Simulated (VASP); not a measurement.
# FeSi2 (Linzhiite): cell size against the level of theory, part 3 of 3

Aim: relax FeSi2 (Linzhiite) at several levels and hold each cell against experiment. LASPH is on for some levels and off for others; the table marks which. The start is a cell from a database of measured crystal structures.

VASP 6.6.1, plane waves and PAW; the level of theory is named at each step.

Still holding for the runs below: The k-mesh is coarse for a metal.

So far. Step 3 (Relaxation with LDA): It ends at 12.06 Å³/atom, -3.3 % from the start, with -0.10 GPa left. The conventional cell has a = 2.670 and c = 5.077 Å. Step 4 (Relaxation with PBE): It ends at 12.54 Å³/atom, +0.5 % from the start, with -0.02 GPa left. The conventional cell has a = 2.707 and c = 5.133 Å.

## (5) Relaxation with r2SCAN

This step: r2SCAN, spin-polarised from a ferromagnetic start (one magnetic atom a cell); plane waves and PAW (Fe, Si) (VASP 6.6.1).

r2SCAN adds the kinetic-energy density, costs more than a GGA and is run with LASPH.

Contents of INCAR:

```
SYSTEM = FeSi2
PREC = Accurate
ENCUT = 520
EDIFF = 1E-06
NELM = 100
ISMEAR = -1
SIGMA = 0.05
LREAL = .FALSE.
ALGO = Normal
METAGGA = R2SCAN
LASPH = .TRUE.
NBANDS = 15
ISPIN = 2
MAGMOM = 3 0 0
LMAXMIX = 4
LORBIT = 11
LWAVE = .FALSE.
LCHARG = .FALSE.
KPAR = 2
IBRION = 2
NSW = 60
ISIF = 3
EDIFFG = -0.01
```

Contents of POSCAR:

```
FeSi2
1.0
    2.6960000000      0.0000000000      0.0000000000
    0.0000000000      2.6960000000      0.0000000000
    0.0000000000      0.0000000000      5.1470000000
Fe Si
1 2
Direct
    0.5000000000      0.5000000000      0.0000000000
    0.0000000000      0.0000000000      0.2717000000
    0.0000000000      0.0000000000      0.7283000000
```

Contents of KPOINTS:

```
Automatic mesh
0
Gamma
8 8 5
0 0 0
```

Potentials, in the order of the species: Fe and Si (PBE family, release 64).

Run with:

```
$ mpirun -np 2 vasp_std
```

The program printed:

```text
[banner, memory and clock lines left out]
running    2 mpi-ranks, on    1 nodes
[...]
[... a notice as in an earlier step ...]

 LDA part: xc-table for (None), standard interpolation
 POSCAR, INCAR and KPOINTS ok, starting setup
[...]
entering main loop
       N       E                     dE             d eps       ncg     rms          rms(c)
DAV:   1     0.449687124927E+02    0.44969E+02   -0.70632E+03  2708   0.108E+03
DAV:   2    -0.317227303947E+02   -0.76691E+02   -0.68353E+02  2819   0.206E+02
DAV:   3    -0.349036883044E+02   -0.31810E+01   -0.30926E+01  3663   0.464E+01
DAV:   4    -0.349612897871E+02   -0.57601E-01   -0.57529E-01  3074   0.596E+00
[...]
DAV:  15    -0.325568443753E+02   -0.34327E-05   -0.83525E-06  3366   0.389E-02    0.111E-02
DAV:  16    -0.325568464769E+02   -0.21016E-05   -0.14931E-06  2293   0.148E-02    0.442E-03
DAV:  17    -0.325568466581E+02   -0.18117E-06   -0.49605E-07  1574   0.815E-03
   1 F= -.32556847E+02 E0= -.32553339E+02  d E =-.325568E+02  mag=     0.1904
[... from here on, the cycles between the ionic steps are left out ...]
   2 F= -.32549222E+02 E0= -.32545818E+02  d E =0.762487E-02  mag=     0.1930
   3 F= -.32565709E+02 E0= -.32562238E+02  d E =-.886214E-02  mag=     0.1915
   4 F= -.32565709E+02 E0= -.32562239E+02  d E =-.886209E-02  mag=     0.1915
   5 F= -.32565689E+02 E0= -.32562221E+02  d E =-.884231E-02  mag=     0.1916
   6 F= -.32565896E+02 E0= -.32562461E+02  d E =-.207423E-03  mag=     0.1950
   7 F= -.32565900E+02 E0= -.32562471E+02  d E =-.210571E-03  mag=     0.1952
   8 F= -.32565793E+02 E0= -.32562372E+02  d E =0.106282E-03  mag=     0.1966
   9 F= -.32565930E+02 E0= -.32562503E+02  d E =-.305582E-04  mag=     0.1957
[...]
reached required accuracy - stopping structural energy minimisation
```

It took 8.6 min on 2 MPI ranks of Intel Xeon Platinum 8488C (Sapphire Rapids), shared host; peak memory 0.37 GiB; 17 min of CPU time.

OUTCAR, selected parts (step 5):

```text
  Total       -0.0047457     -0.0047457      0.0210074      0.0000000      0.0000000     -0.0000000
  in kB       -0.2065358     -0.2065358      0.9142474      0.0000000      0.0000000     -0.0000000
  external PRESSURE =       0.1670586 kB  Pullay stress =       0.0000000 kB

 POSITION                                       TOTAL-FORCE (eV/Angst)
 -----------------------------------------------------------------------------------
      1.34401      1.34401     -0.00000         0.000000     -0.000000      0.000000
     -0.00000      0.00000      1.37934         0.000000     -0.000000     -0.008929
     -0.00000      0.00000      3.71580        -0.000000      0.000000      0.008929
 -----------------------------------------------------------------------------------
    total drift:                               -0.000000     -0.000000     -0.000000

  FREE ENERGIE OF THE ION-ELECTRON SYSTEM (eV)
  ---------------------------------------------------
  free  energy   TOTEN  =       -32.5659300932 eV

  energy  without entropy=      -32.5590766355  energy(sigma->0) =      -32.56250336

 magnetization (x)
# of ion       s       p       d       tot
------------------------------------------
    1       -0.001  -0.007   0.233   0.225
    2       -0.002  -0.005   0.000  -0.007
    3       -0.002  -0.005   0.000  -0.007
--------------------------------------------------
tot         -0.004  -0.017   0.233   0.211

[... 2 parts as in an earlier step ...]

[... 2 further parts left out ...]
[key lines of the parts left out:]
E-fermi :  10.0830
```

The cell holds one magnetic atom, so no antiferromagnetic order fits into it. SCAN-type functionals tend to overstate the moments of itinerant magnets.

Relaxation path:

```
step  energy less that of the first step (eV)  largest force (eV/Å)  pressure (GPa)  volume (Å³)
   1                                   0.0000                0.1885           -3.60        37.41
   2                                   0.0076                0.2375            5.64        35.91
   3                                  -0.0089                0.0190            0.11        36.77
   4                                  -0.0089                0.0155            0.11        36.75
   5                                  -0.0088                0.0091            0.30        36.73
   6                                  -0.0090                0.0059            0.23        36.77
   7                                  -0.0091                0.0073            0.40        36.77
   8                                  -0.0089                0.0115           -0.44        36.91
   9                                  -0.0091                0.0089            0.02        36.81
```

| conventional cell, symmetrised | before | after | change |
| --- | --- | --- | --- |
| a (Å) | 2.696 | 2.688 | -0.3 % |
| b (Å) | 2.696 | 2.688 | -0.3 % |
| c (Å) | 5.147 | 5.095 | -1.0 % |
| volume (Å³/atom) | 12.47 | 12.27 | -1.6 % |

Final coordinates:

```cif
data_structure
_symmetry_space_group_name_H-M 'P 1'
_symmetry_Int_Tables_number 1
_cell_length_a 2.6880
_cell_length_b 2.6880
_cell_length_c 5.0951
_cell_angle_alpha 90.000
_cell_angle_beta 90.000
_cell_angle_gamma 90.000
_cell_volume 36.81
loop_
_atom_site_label
_atom_site_type_symbol
_atom_site_fract_x
_atom_site_fract_y
_atom_site_fract_z
_atom_site_occupancy
Fe1 Fe 0.50000 0.50000 0.00000 1
Si2 Si 0.00000 0.00000 0.27072 1
Si3 Si 0.00000 0.00000 0.72928 1
```

It ends at 12.27 Å³/atom, -1.6 % from the start, with 0.02 GPa left. The conventional cell has a = 2.688 and c = 5.095 Å.

## (6) Relaxation with PBEsol + D3(BJ)

This step: PBEsol with D3(BJ), spin-polarised from a ferromagnetic start (one magnetic atom a cell); plane waves and PAW (Fe, Si) (VASP 6.6.1).

A dispersion term adds the long-range attraction that semilocal functionals lack. D3 with Becke-Johnson damping keeps a finite attraction at short range.

Edit INCAR of step 5 so:

```diff
@@ -9,4 +9,4 @@
 ALGO = Normal
-METAGGA = R2SCAN
-LASPH = .TRUE.
+GGA = PS
+IVDW = 12
 NBANDS = 15
```

POSCAR is that of step 5.

KPOINTS is that of step 5.

Run with:

```
$ mpirun -np 2 vasp_std
```

The program printed:

```text
[banner, memory and clock lines left out]
running    2 mpi-ranks, on    1 nodes
[...]
[... a notice as in an earlier step ...]

 LDA part: xc-table for (Slater+PW92), standard interpolation
 POSCAR, INCAR and KPOINTS ok, starting setup
[...]
entering main loop
       N       E                     dE             d eps       ncg     rms          rms(c)
[... 17 cycles as in an earlier step ...]
   1 F= -.23099322E+02 E0= -.23094193E+02  d E =-.230993E+02  mag=     0.0004
[... from here on, the cycles between the ionic steps are left out ...]
   2 F= -.23059352E+02 E0= -.23054926E+02  d E =0.399700E-01  mag=     0.0000
   3 F= -.23146368E+02 E0= -.23141544E+02  d E =-.470457E-01  mag=    -0.0000
   4 F= -.23146374E+02 E0= -.23141557E+02  d E =-.470521E-01  mag=    -0.0000
   5 F= -.23147336E+02 E0= -.23142381E+02  d E =-.961751E-03  mag=     0.0000
   6 F= -.23147377E+02 E0= -.23142445E+02  d E =-.100249E-02  mag=    -0.0000
   7 F= -.23147435E+02 E0= -.23142429E+02  d E =-.584772E-04  mag=     0.0000
   8 F= -.23147453E+02 E0= -.23142472E+02  d E =-.762269E-04  mag=     0.0000
[...]
reached required accuracy - stopping structural energy minimisation
```

Run time: 2 min. Hardware: 2 MPI ranks; peak memory 0.38 GiB; 4 min of CPU time.

Parts of OUTCAR (step 6):

```text
 Edisp (eV)   -1.21137

 Edisp (eV)   -1.21173

  Total      -0.01926    -0.01926    -0.00406    -0.00000     0.00000     0.00000
  in kB      -0.86344    -0.86344    -0.18176    -0.00000     0.00000     0.00000
  external pressure =       -0.64 kB  Pullay stress =        0.00 kB

 POSITION                                       TOTAL-FORCE (eV/Angst)
 -----------------------------------------------------------------------------------
      1.32727      1.32727      0.00000         0.000000      0.000000     -0.000000
      2.65454      0.00000      1.38229         0.000000     -0.000000     -0.005827
     -0.00000      0.00000      3.69073        -0.000000      0.000000      0.005827
 -----------------------------------------------------------------------------------
    total drift:                               -0.000000     -0.000000     -0.000000

  FREE ENERGIE OF THE ION-ELECTRON SYSTEM (eV)
  ---------------------------------------------------
  free  energy   TOTEN  =       -23.1474529306 eV

  energy  without entropy=      -23.1374919857  energy(sigma->0) =      -23.14247246

[... 3 parts as in an earlier step ...]

[... 2 further parts left out ...]
[key lines of the parts left out:]
E-fermi :  10.3360
```

Dispersion corrections of this kind ignore metallic screening and tend to overbind metals.

The spin moment in the PAW sphere vanishes on all atoms.

It ends at 11.92 Å³/atom, -4.4 % from the start, with -0.06 GPa left. The conventional cell has a = 2.655 and c = 5.073 Å. Against plain PBEsol, the dispersion term moves a by -1.0 % and c by -0.6 %.

## (7) The cells as a table

This step: relaxed cells at several levels; plane waves and PAW (VASP 6.6.1).

No new run; the numbers come from the runs before.

Lengths are those of the conventional cell; cost is the wall time of each run, as given at its step, times its ranks, without the set-up around it; LASPH differs between rows, which moves results and costs too. Results by level, by row:

| level | volume (Å³/atom) | change from the start (%) | a (Å) | c (Å) | largest site moment (μB) | cost (core minutes) | LASPH |
| --- | --- | --- | --- | --- | --- | --- | --- |
| PBEsol | 12.23 | -1.9 | 2.681 | 5.105 | 0 | 3.9 | off |
| LDA | 12.06 | -3.3 | 2.67 | 5.077 | 0 | 3.8 | off |
| PBE | 12.54 | 0.5 | 2.707 | 5.133 | 0 | 3.47 | off |
| r2SCAN | 12.27 | -1.6 | 2.688 | 5.095 | 0.225 | 17.1 | on |
| PBEsol + D3(BJ) | 11.92 | -4.4 | 2.655 | 5.073 | 0 | 4.04 | off |

## (8) Outcome

- volume, PBEsol: 12.23 Å³/atom
- volume, LDA: 12.06 Å³/atom
- volume, PBE: 12.54 Å³/atom
- volume, r2SCAN: 12.27 Å³/atom
- volume, PBEsol + D3(BJ): 11.92 Å³/atom

For FeSi2 (Linzhiite) the levels give volumes between 11.92 Å³/atom (PBEsol + D3(BJ)) and 12.54 Å³/atom (PBE), a spread of 5.2 %, while the cost of the finished runs spans a factor of 4.9. Against the volume of the start, a cell from experiment, PBE comes nearest (+0.5 %) and PBEsol + D3(BJ) lies farthest (-4.4 %); thermal expansion is in that cell alone. Within 2 % of it: PBEsol, PBE and r2SCAN. The costs hold the number of ionic steps as well as the price of the functional. SCAN-type functionals tend to overstate the moments of itinerant magnets. Against the listed lengths the levels give a from -1.5 % to +0.4 % and c from -1.4 % to -0.3 %. PBEsol, LDA, PBE and PBEsol + D3(BJ) ended without moments and the others with them, so the comparison mixes magnetic states. Adding D3(BJ) to PBEsol changes the volume by -2.6 % (a by -1.0 % and c by -0.6 %). Pairwise corrections of the D and TS kind ignore the screening in a metal, so they may overbind here. Within 0.02 Å all end in space group P4/mmm; the runs can't lower the symmetry of the start. The k-sampling is coarse for a metal, so the Fermi level, moments, pressures and the shape of the cell carry errors. Only the typed magnetic starts were tried, so the magnetic ground state may differ and with it the other results. LASPH is on for some levels and off for others, so differences between them are not the functional's alone. Each is a single relaxation on the plane waves of the start cell, so larger changes of volume carry a basis-set error that was not tested here. Zero-point and thermal expansion are not included.

[Lines on the potential files, build, host, timing and source positions are cut from VASP's logs without a mark.]

[Logs are printed without paths, hosts, clocks, repeated set-up lines and the standing remarks that a program may print on its own settings, such as how far it seeks lower states.]

[Hosts, paths, dates, database ids (printed as entryN), source tags and the programs' standing remarks are cut or masked in the printed files.]

[A measured line is paired with the nearest computed mode of its activity, which favours agreement.]

[In band tables of VASP the shares of atoms and orbitals are scaled to a sum of 1 inside the atoms' spheres.]
